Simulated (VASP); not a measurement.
# HfOs (Pm-3m) in VASP: notebook

HfOs is run at these levels: r2SCAN; tasks: single point, relaxation of cell and atoms.

Everything below comes from runs of VASP 6.6.1. Logs are shortened: lines on timing, memory, paths and dates and some standing lists are left out, and cuts for length are marked.

## 1. The cell of the first run

It takes space group Pm-3m (No. 221, cubic). The conventional cell has a = 3.185 Å, b = 3.185 Å, c = 3.185 Å, α = 90.00°, β = 90.00°, γ = 90.00°. Hf (site symmetry m-3m) has 8 Os at 2.76 Å and 6 Hf at 3.18 Å within 3.6 Å. Within 3.6 Å of Os (site symmetry m-3m) lie 8 Hf at 2.76 Å and 6 Os at 3.18 Å.

## 2. Single point, r2SCAN

The input, POSCAR:

```
HfOs
1.0
    3.1849251272      0.0000000000      0.0000000000
    0.0000000000      3.1849251272      0.0000000000
    0.0000000000      0.0000000000      3.1849251272
Hf Os
1 1
Direct
    0.5000000000      0.5000000000      0.5000000000
    0.0000000000      0.0000000000      0.0000000000
```

The input, INCAR.step1:

```
SYSTEM = HfOs
ALGO = Normal
EDIFF = 1E-4
ENCUT = 520
GGA = PE
ISMEAR = 0
LASPH = .TRUE.
LCHARG = .FALSE.
LREAL = .FALSE.
LWAVE = .TRUE.
NBANDS = 16
NELM = 100
PREC = Accurate
SIGMA = 0.1
```

The input, INCAR.step2:

```
SYSTEM = HfOs
ALGO = Normal
EDIFF = 1E-6
ENCUT = 520
ISIF = 2
ISMEAR = 0
ISTART = 1
LASPH = .TRUE.
LCHARG = .TRUE.
LELF = .TRUE.
LMIXTAU = .TRUE.
LREAL = .FALSE.
LVHAR = .TRUE.
LWAVE = .FALSE.
METAGGA = R2SCAN
NBANDS = 16
NELM = 100
PREC = Accurate
SIGMA = 0.1
```

The input, KPOINTS:

```
k-points
0
G
  6 6 6
  0 0 0
```

Potentials or basis: VASP PAW PBE potentials, release 64 (Hf_pv, Os).

Run with:

```
> cat potpaw_PBE.64/Hf_pv/POTCAR potpaw_PBE.64/Os/POTCAR > POTCAR
> cp INCAR.step1 INCAR
> mpirun -np 1 vasp_std > vasp.out
> cp INCAR.step2 INCAR
> mpirun -np 1 vasp_std > vasp.out
```

OUTCAR:

```text
SYSTEM = HfOs
   EDIFF = 1E-6
   ENCUT = 520
   ISIF = 2
   ISMEAR = 0
   ISTART = 1
   LASPH = .TRUE.
   LREAL = .FALSE.
   METAGGA = R2SCAN
   NELM = 100
   PREC = Accurate

 ion  position               nearest neighbor table
   1  0.500  0.500  0.500-   2 2.76   2 2.76   2 2.76   2 2.76   2 2.76   2 2.76   2 2.76   2 2.76

   2  0.000  0.000  0.000-   1 2.76   1 2.76   1 2.76   1 2.76   1 2.76   1 2.76   1 2.76   1 2.76

  LATTYP: Found a simple cubic cell.
 ALAT       =     3.1849251272

  Lattice vectors:

 A1 = (   3.1849251272,   0.0000000000,   0.0000000000)
 A2 = (   0.0000000000,   3.1849251272,   0.0000000000)
 A3 = (   0.0000000000,   0.0000000000,   3.1849251272)

Analysis of symmetry for initial positions (statically):
=====================================================================
 Subroutine PRICEL returns:
 Original cell was already a primitive cell.

 Routine SETGRP: Setting up the symmetry group for a
 simple cubic supercell.

 Subroutine GETGRP returns: Found 48 space group operations
 (whereof 48 operations were pure point group operations)
 out of a pool of 48 trial point group operations.

The static configuration has the point symmetry O_h .

Analysis of symmetry for dynamics (positions and initial velocities):
=====================================================================
 Subroutine PRICEL returns:
 Original cell was already a primitive cell.

 Routine SETGRP: Setting up the symmetry group for a
 simple cubic supercell.

 Subroutine GETGRP returns: Found 48 space group operations
 (whereof 48 operations were pure point group operations)
 out of a pool of 48 trial point group operations.

The dynamic configuration has the point symmetry O_h .

 Subroutine INISYM returns: Found 48 space group operations
 (whereof 48 operations are pure point group operations),
 and found     1 'primitive' translations

----------------------------------------------------------------------------------------

                                     Primitive cell

  volume of cell :      32.3071

  direct lattice vectors                    reciprocal lattice vectors
     3.184925127  0.000000000  0.000000000     0.313979124  0.000000000  0.000000000
     0.000000000  3.184925127  0.000000000     0.000000000  0.313979124  0.000000000
     0.000000000  0.000000000  3.184925127     0.000000000  0.000000000  0.313979124

  length of vectors
     3.184925127  3.184925127  3.184925127     0.313979124  0.313979124  0.313979124

  position of ions in fractional coordinates (direct lattice)
     0.500000000  0.500000000  0.500000000
     0.000000000  0.000000000  0.000000000

  ion indices of the primitive-cell ions
   primitive index   ion index
                 1           1
                 2           2

----------------------------------------------------------------------------------------

 KPOINTS: k-points

Automatic generation of k-mesh.
 Grid dimensions read from file:
 generate k-points for:    6    6    6

 Generating k-lattice:

  Cartesian coordinates                     Fractional coordinates (reciprocal lattice)
     0.052329854  0.000000000  0.000000000     0.166666667  0.000000000  0.000000000
     0.000000000  0.052329854  0.000000000     0.000000000  0.166666667  0.000000000
     0.000000000  0.000000000  0.052329854     0.000000000  0.000000000  0.166666667

  Length of vectors
     0.052329854  0.052329854  0.052329854

  Shift w.r.t. Gamma in fractional coordinates (k-lattice)
     0.000000000  0.000000000  0.000000000

 Subroutine IBZKPT returns following result:
 ===========================================

 Found     20 irreducible k-points:

 Following reciprocal coordinates:
            Coordinates               Weight
  0.000000  0.000000  0.000000      1.000000
  0.166667  0.000000  0.000000      6.000000
  0.333333  0.000000  0.000000      6.000000
  0.500000  0.000000  0.000000      3.000000
  0.166667  0.166667  0.000000     12.000000
  0.333333  0.166667  0.000000     24.000000
[... 12 lines left out ...]
  0.500000  0.500000  0.333333      6.000000
  0.500000  0.500000  0.500000      1.000000
   k-points           NKPTS =     20   k-points in BZ     NKDIM =     20   number of bands    NBANDS=     16
   number of dos      NEDOS =    301   number of ions     NIONS =      2
   total plane-waves  NPLWV =  13824
   dimension x,y,z NGX =    24 NGY =   24 NGZ =   24
   dimension x,y,z NGXF=    48 NGYF=   48 NGZF=   48
   ions per type =               1   1
   NGX,Y,Z   is equivalent  to a cutoff of  12.53, 12.53, 12.53 a.u.
   NGXF,Y,Z  is equivalent  to a cutoff of  25.05, 25.05, 25.05 a.u.
 SYSTEM =  HfOs
   PREC   = accura    normal or accurate (medium, high low for compatibility)
   ISTART =      1    job   : 0-new  1-cont  2-samecut
   ICHARG =      0    charge: 1-file 2-atom 10-const
   ISPIN  =      1    spin polarized calculation?
   LNONCOLLINEAR =      F non collinear calculations
   LSORBIT =      F    spin-orbit coupling
   LASPH  =      T    aspherical Exc in radial PAW
   ENCUT  =  520.0 eV  38.22 Ry    6.18 a.u.   5.92  5.92  5.92*2*pi/ulx,y,z
   NELM   =    100;   NELMIN=  2; NELMDL=  0     # of ELM steps
   EDIFF  = 0.1E-05   stopping-criterion for ELM
   LREAL  =      F    real-space projection
   EDIFFG = 0.1E-04   stopping-criterion for IOM
   NSW    =      0    number of steps for IOM
   IBRION =     -1    ionic relax: 0-MD 1-quasi-New 2-CG
   NFREE  =      0    steps in history (QN), initial steepest desc. (CG)
   ISIF   =      2    stress and relaxation
   ISYM   =      2    0-nonsym 1-usesym 2-fastsym
   POTIM  = 0.5000    time-step for ionic-motion
   TEBEG  =    0.0;   TEEND  =   0.0 temperature during run
   PSTRESS=    0.0 pullay stress
   NELECT =      18.0000    total number of electrons
   NUPDOWN=      -1.0000    fix difference up-down
   EMIN   =  10.00;   EMAX   =-10.00  energy-range for DOS
   EFERMI =   0.00;   METHOD = LEGACY
   ISMEAR =     0;   SIGMA  =   0.10  broadening in eV -4-tet -1-fermi 0-gaus
   EFERMI_NEDOS =   21; number of points for ismear=-14 and -15
   IALGO  =     38    algorithm
   IMIX   =      4    mixing-type and parameters
     AMIX     =   0.40;   BMIX     =  1.00
     AMIX_MAG =   1.60;   BMIX_MAG =  1.00
  volume/ion in A,a.u.               =      16.15       109.01
  Fermi-wavevector in a.u.,A,eV,Ry     =   1.347100  2.545650 24.690191  1.814678
  Thomas-Fermi vector in A             =   2.474878
   LORBIT       =      0    0 simple, 1 ext, 2 COOP (PROOUT), +10 PAW based schemes
   METAGGA = R2SCAN    functional components
   LHFCALC =     F    Hartree Fock is set to
   AEXX    =    0.0000 exact exchange contribution
   IVDW    =     0    specifies the selected vdW correction
   LEPSILON=     F    determine dielectric tensor
   LRPA    =     F    only Hartree local field effects (RPA)
 non-spin polarized calculation
 Gauss-broadening in eV      SIGMA  =   0.10
  energy-cutoff  :      520.00
  volume of cell :       32.31
 maximum number of plane-waves:       912
 NGX is ok and might be reduce to    24
   NGX = 11   NGY = 11   NGZ = 11

 number of electron      17.9999997 magnetization

 Free energy of the ion-electron system (eV)
  ---------------------------------------------------
  ext. energy  EPLUGINS =         0.00000000
  ---------------------------------------------------
  free energy    TOTEN  =       -99.71466750 eV

  energy without entropy =      -99.71303904  energy(sigma->0) =      -99.71385327

 E-fermi :   7.6774     XC(G=0): -14.1449

 val. band max:        7.6764874438   @ k =   0.3333   0.0000   0.0000
 cond. band min:       7.9858106889   @ k =   0.5000   0.1667   0.0000
 fundamental gap:      0.3093232451
 Fermi energy:         7.6773742407

 k-point     1 :       0.0000    0.0000    0.0000
  band No.  band energies     occupation
      1     -23.8485      2.00000
      2     -23.8485      2.00000
      3     -23.8485      2.00000
      4      -2.2219      2.00000
      5       1.6178      2.00000
      6       1.6178      2.00000
[... 8 lines left out ...]
     15      16.2878      0.00000
     16      16.2878      0.00000

 k-point     2 :       0.1667    0.0000    0.0000
  band No.  band energies     occupation
      1     -23.9776      2.00000
      2     -23.8443      2.00000
      3     -23.8443      2.00000
      4      -1.5317      2.00000
      5       1.9399      2.00000
      6       2.1172      2.00000
[... 8 lines left out ...]
     15      14.5741      0.00000
     16      19.3006      0.00000

 k-point     3 :       0.3333    0.0000    0.0000
  band No.  band energies     occupation
      1     -24.2270      2.00000
      2     -23.8358      2.00000
      3     -23.8358      2.00000
      4       0.2697      2.00000
      5       2.8101      2.00000
      6       2.9965      2.00000
[... 8 lines left out ...]
     15      13.6841      0.00000
     16      19.7415      0.00000

 k-point     4 :       0.5000    0.0000    0.0000
  band No.  band energies     occupation
      1     -24.3475      2.00000
      2     -23.8316      2.00000
      3     -23.8316      2.00000
      4       1.9996      2.00000
      5       2.7655      2.00000
      6       3.5315      2.00000
[... 8 lines left out ...]
     15      14.4430      0.00000
     16      19.7416      0.00000
[... 248 lines left out ...]
 k-point    18 :       0.5000    0.3333    0.3333
  band No.  band energies     occupation
      1     -24.2405      2.00000
      2     -24.1338      2.00000
      3     -24.1171      2.00000
      4       2.9086      2.00000
      5       3.1578      2.00000
      6       3.8855      2.00000
[... 8 lines left out ...]
     15      17.0765      0.00000
     16      17.1797      0.00000

 k-point    19 :       0.5000    0.5000    0.3333
  band No.  band energies     occupation
      1     -24.2329      2.00000
      2     -24.2329      2.00000
      3     -24.1216      2.00000
      4       3.1893      2.00000
      5       3.6361      2.00000
      6       3.6964      2.00000
[... 8 lines left out ...]
     15      17.9231      0.00000
     16      17.9524      0.00000

 k-point    20 :       0.5000    0.5000    0.5000
  band No.  band energies     occupation
      1     -24.2320      2.00000
      2     -24.2320      2.00000
      3     -24.2320      2.00000
      4       3.8624      2.00000
      5       3.8624      2.00000
      6       3.8624      2.00000
[... 8 lines left out ...]
     15      17.6975      0.00000
     16      19.3657      0.00000

------------------------ aborting loop because EDIFF is reached ----------------------------------------

  FORCE on cell =-STRESS in cart. coord.  units (eV):
  Direction    XX          YY          ZZ          XY          YZ          ZX
  --------------------------------------------------------------------------------------
  -------------------------------------------------------------------------------------
  Total        2.9235626      2.9235626      2.9235626      0.0000000      0.0000000     -0.0000000
  in kB      144.9857440    144.9857440    144.9857440      0.0000000      0.0000000     -0.0000000
  external PRESSURE =     144.9857440 kB  Pullay stress =       0.0000000 kB

 VOLUME and BASIS-vectors are now :
 -----------------------------------------------------------------------------
  energy-cutoff  :      520.00
  volume of cell :       32.31
      direct lattice vectors                 reciprocal lattice vectors
     3.184925127  0.000000000  0.000000000     0.313979124  0.000000000  0.000000000
     0.000000000  3.184925127  0.000000000     0.000000000  0.313979124  0.000000000
     0.000000000  0.000000000  3.184925127     0.000000000  0.000000000  0.313979124

 POSITION                                       TOTAL-FORCE (eV/Angst)
 -----------------------------------------------------------------------------------
      1.59246      1.59246      1.59246         0.000000      0.000000      0.000000
      0.00000      0.00000      0.00000         0.000000      0.000000      0.000000
 -----------------------------------------------------------------------------------
    total drift:                                0.000000     -0.000000     -0.000000

  FREE ENERGIE OF THE ION-ELECTRON SYSTEM (eV)
  ---------------------------------------------------
  free  energy   TOTEN  =       -99.7146674976 eV

  energy  without entropy=      -99.7130390445  energy(sigma->0) =      -99.71385327
```

It took 25 s on 1 thread of Intel Xeon Platinum 8488C (Sapphire Rapids), shared host; peak memory 0.15 GiB.

What came out:

| Property | Result |
| --- | --- |
| Free energy | -99.7147 eV |
| Pressure | 14.5 GPa |
| Band gap on the k mesh | zero (bands 9 and 10 overlap by 1.77 eV) |

Levels at points of the mesh, in eV from the Fermi level:
| k point | band 7 | band 8 | band 9 | band 10 | band 11 | band 12 |
| --- | --- | --- | --- | --- | --- | --- |
| (0.00, 0.00, 0.00) | -2.01 | -2.01 | -2.01 | 2.77 | 2.77 | 6.53 |
| (0.50, 0.00, 0.00) | -2.27 | -2.27 | -1.15 | -1.06 | 1.19 | 1.36 |
| (0.50, 0.50, 0.00) | -3.99 | 0.58 | 0.71 | 0.71 | 0.78 | 3.52 |
| (0.50, 0.50, 0.50) | -2.45 | -2.45 | -2.45 | 0.70 | 0.70 | 4.75 |

Caveat: the cell stands under pressure; the PAW data sets were made with another functional, which shifts forces and pressure a little; spin-orbit coupling is left out, which moves the levels of the heavy elements.

## 3. Single point, r2SCAN

This run uses another cell than the first one, of 17.10 Å³/atom.

The input, POSCAR:

```
HfOs
1.0
    3.2460455346      0.0000000000      0.0000000000
    0.0000000000      3.2460455346      0.0000000000
    0.0000000000      0.0000000000      3.2460455346
Hf Os
1 1
Direct
    0.5000000000      0.5000000000      0.5000000000
    0.0000000000      0.0000000000      0.0000000000
```

The input, INCAR.step1:

```
PREC = Accurate
ENCUT = 520
ISMEAR = 0
SIGMA = 0.1
LREAL = False
LASPH = True
NELM = 80
NBANDS = 16
GGA = PE
ALGO = Normal
EDIFF = 1E-4
LWAVE = True
LCHARG = False
```

The input, INCAR.step2:

```
PREC = Accurate
ENCUT = 520
EDIFF = 1E-6
ISMEAR = 0
SIGMA = 0.1
LREAL = False
LASPH = True
NELM = 80
ALGO = Normal
ISIF = 2
LWAVE = False
LCHARG = True
METAGGA = R2SCAN
LMIXTAU = True
LELF = True
LVHAR = True
NBANDS = 16
ISTART = 1
```

The input, KPOINTS:

```
regular mesh
0
Gamma
  6 6 6
```

Potentials or basis: VASP PAW PBE potentials, release 64 (Hf_pv, Os).

Run with:

```
> cat potpaw_PBE.64/Hf_pv/POTCAR potpaw_PBE.64/Os/POTCAR > POTCAR
> cp INCAR.step1 INCAR
> mpirun -np 1 vasp_std > vasp.out
> cp INCAR.step2 INCAR
> mpirun -np 1 vasp_std > vasp.out
```

Wall time 34 s (1 thread of Intel Xeon Platinum 8488C (Sapphire Rapids), shared host); peak memory 0.15 GiB.

Results (log left out):

```
Free energy            : -99.7895 eV
Pressure               : -1.2 GPa
Band gap on the k mesh : zero (bands 9 and 10 overlap by 1.45 eV)
```

Levels at points of the mesh, in eV from the Fermi level:
| k point | band 5 | band 6 | band 7 | band 8 | band 9 | band 10 | band 11 | band 12 | band 13 | band 14 |
| --- | --- | --- | --- | --- | --- | --- | --- | --- | --- | --- |
| (0.00, 0.00, 0.00) | -5.72 | -5.72 | -2.02 | -2.02 | -2.02 | 2.52 | 2.52 | 6.00 | 6.00 | 6.00 |
| (0.50, 0.00, 0.00) | -4.92 | -3.93 | -2.30 | -2.30 | -1.14 | -1.06 | 0.90 | 1.23 | 1.23 | 4.12 |
| (0.50, 0.50, 0.00) | -6.11 | -3.84 | -3.84 | 0.39 | 0.39 | 0.39 | 0.56 | 3.21 | 6.15 | 6.28 |
| (0.50, 0.50, 0.50) | -3.80 | -3.80 | -2.41 | -2.41 | -2.41 | 0.50 | 0.50 | 4.19 | 6.38 | 6.38 |

Caveat: the PAW data sets were made with another functional, which shifts forces and pressure a little; spin-orbit coupling is left out, which moves the levels of the heavy elements.

## 4. Relaxation of cell and atoms, r2SCAN

The input, POSCAR:

```
HfOs
1.0
    3.1849251272      0.0000000000      0.0000000000
    0.0000000000      3.1849251272      0.0000000000
    0.0000000000      0.0000000000      3.1849251272
Hf Os
1 1
Direct
    0.5000000000      0.5000000000      0.5000000000
    0.0000000000      0.0000000000      0.0000000000
```

The input, INCAR.step1:

```
SYSTEM = HfOs
PREC = Accurate
ENCUT = 600
ISMEAR = 0
SIGMA = 0.1
LREAL = .FALSE.
LASPH = .TRUE.
NELM = 100
GGA = PE
ALGO = Normal
EDIFF = 1E-4
LWAVE = .TRUE.
LCHARG = .FALSE.
```

The input, INCAR.step2:

```
SYSTEM = HfOs
PREC = Accurate
ENCUT = 600
EDIFF = 1E-6
ISMEAR = 0
SIGMA = 0.1
LREAL = .FALSE.
LASPH = .TRUE.
NELM = 100
ALGO = Normal
ISIF = 3
LWAVE = .FALSE.
LCHARG = .FALSE.
METAGGA = R2SCAN
LMIXTAU = .TRUE.
IBRION = 2
NSW = 80
EDIFFG = -0.05
ISTART = 1
```

The input, KPOINTS:

```
Automatic mesh
0
G
  6 6 6
  0 0 0
```

Run with:

```
> cat potpaw_PBE.64/Hf_pv/POTCAR potpaw_PBE.64/Os/POTCAR > POTCAR
> cp INCAR.step1 INCAR
> mpirun -np 1 vasp_std > vasp.out
> cp INCAR.step2 INCAR
> mpirun -np 1 vasp_std > vasp.out
```

Run time: 2.3 min. Hardware: 1 thread of Intel Xeon Platinum 8488C (Sapphire Rapids), shared host; peak memory 0.18 GiB.

It converged, with:

```yaml
Free_energy: -99.7896 eV
Relaxed_volume: 17.03 Å³/atom
Relaxed_cell: a = 3.241 Å, b = 3.241 Å, c = 3.241 Å, α = 90.00°, β = 90.00°, γ = 90.00°
Space_group_after_relaxing_to_0.1_Å: Pm-3m (No. 221)
Energy_gained_by_relaxing: 37.5 meV/atom
Ionic_steps: 4
Pressure_after_relaxing: -0.1 GPa
Band_gap_on_the_k_mesh: zero (bands 9 and 10 overlap by 1.48 eV)
```

Step by step:
```
step  energy change (eV)  largest force (eV/Å)  pressure (GPa)  volume (Å³)
   1              0.0000                0.0000           14.50        32.31
   2              0.4588                0.0000          -26.66        39.64
   3             -0.0747                0.0000           -0.85        34.16
   4             -0.0750                0.0000           -0.06        34.05
```

Final structure:
```xyz
2
Lattice="3.2412 0.0000 0.0000 0.0000 3.2412 0.0000 0.0000 0.0000 3.2412" Properties=species:S:1:pos:R:3 pbc="T T T"
Hf    1.6206    1.6206    1.6206
Os    0.0000    0.0000    0.0000
```

Levels at points of the mesh, in eV from the Fermi level:
```
           k point  band 6  band 7  band 8  band 9  band 10  band 11  band 12  band 13
(0.00, 0.00, 0.00)   -5.75   -2.02   -2.02   -2.02     2.54     2.54     6.05     6.05
(0.50, 0.00, 0.00)   -3.94   -2.29   -2.29   -1.14    -1.06     0.93     1.24     1.24
(0.50, 0.50, 0.00)   -3.85   -3.85    0.40    0.41     0.41     0.57     3.24     6.19
(0.50, 0.50, 0.50)   -3.80   -2.41   -2.41   -2.41     0.51     0.51     4.23     6.42
```

Caveat: the PAW data sets were made with another functional, which shifts forces and pressure a little; spin-orbit coupling is left out, which moves the levels of the heavy elements. Zero-point motion and thermal expansion aren't in these numbers.

## 5. Overview

```tsv
task	cell	cutoff (eV)	gap on the mesh (eV)	pressure (GPa)
single point	a = 3.185 Å, 2 atoms	520	none	14.5
single point	a = 3.246 Å, 2 atoms	520	none	-1.2
relaxation of cell and atoms	relaxed from a = 3.185 Å, 2 atoms	600	none	-0.1
```

Alike in all rows: level r2SCAN; potentials or basis VASP PAW PBE potentials, release 64 (Hf_pv, Os); no spin polarisation; k mesh 6 × 6 × 6; smearing gaussian 0.1 eV.

Caveats: the PAW data sets were made with another functional, which shifts forces and pressure a little; spin-orbit coupling is left out, which moves the levels of the heavy elements; the cell stands under pressure (at least some runs).

Total energies depend on the potentials used, so only differences within one code and one set of settings carry meaning.

The gap in the log of VASP goes by the Fermi energy; the results here count the filled bands.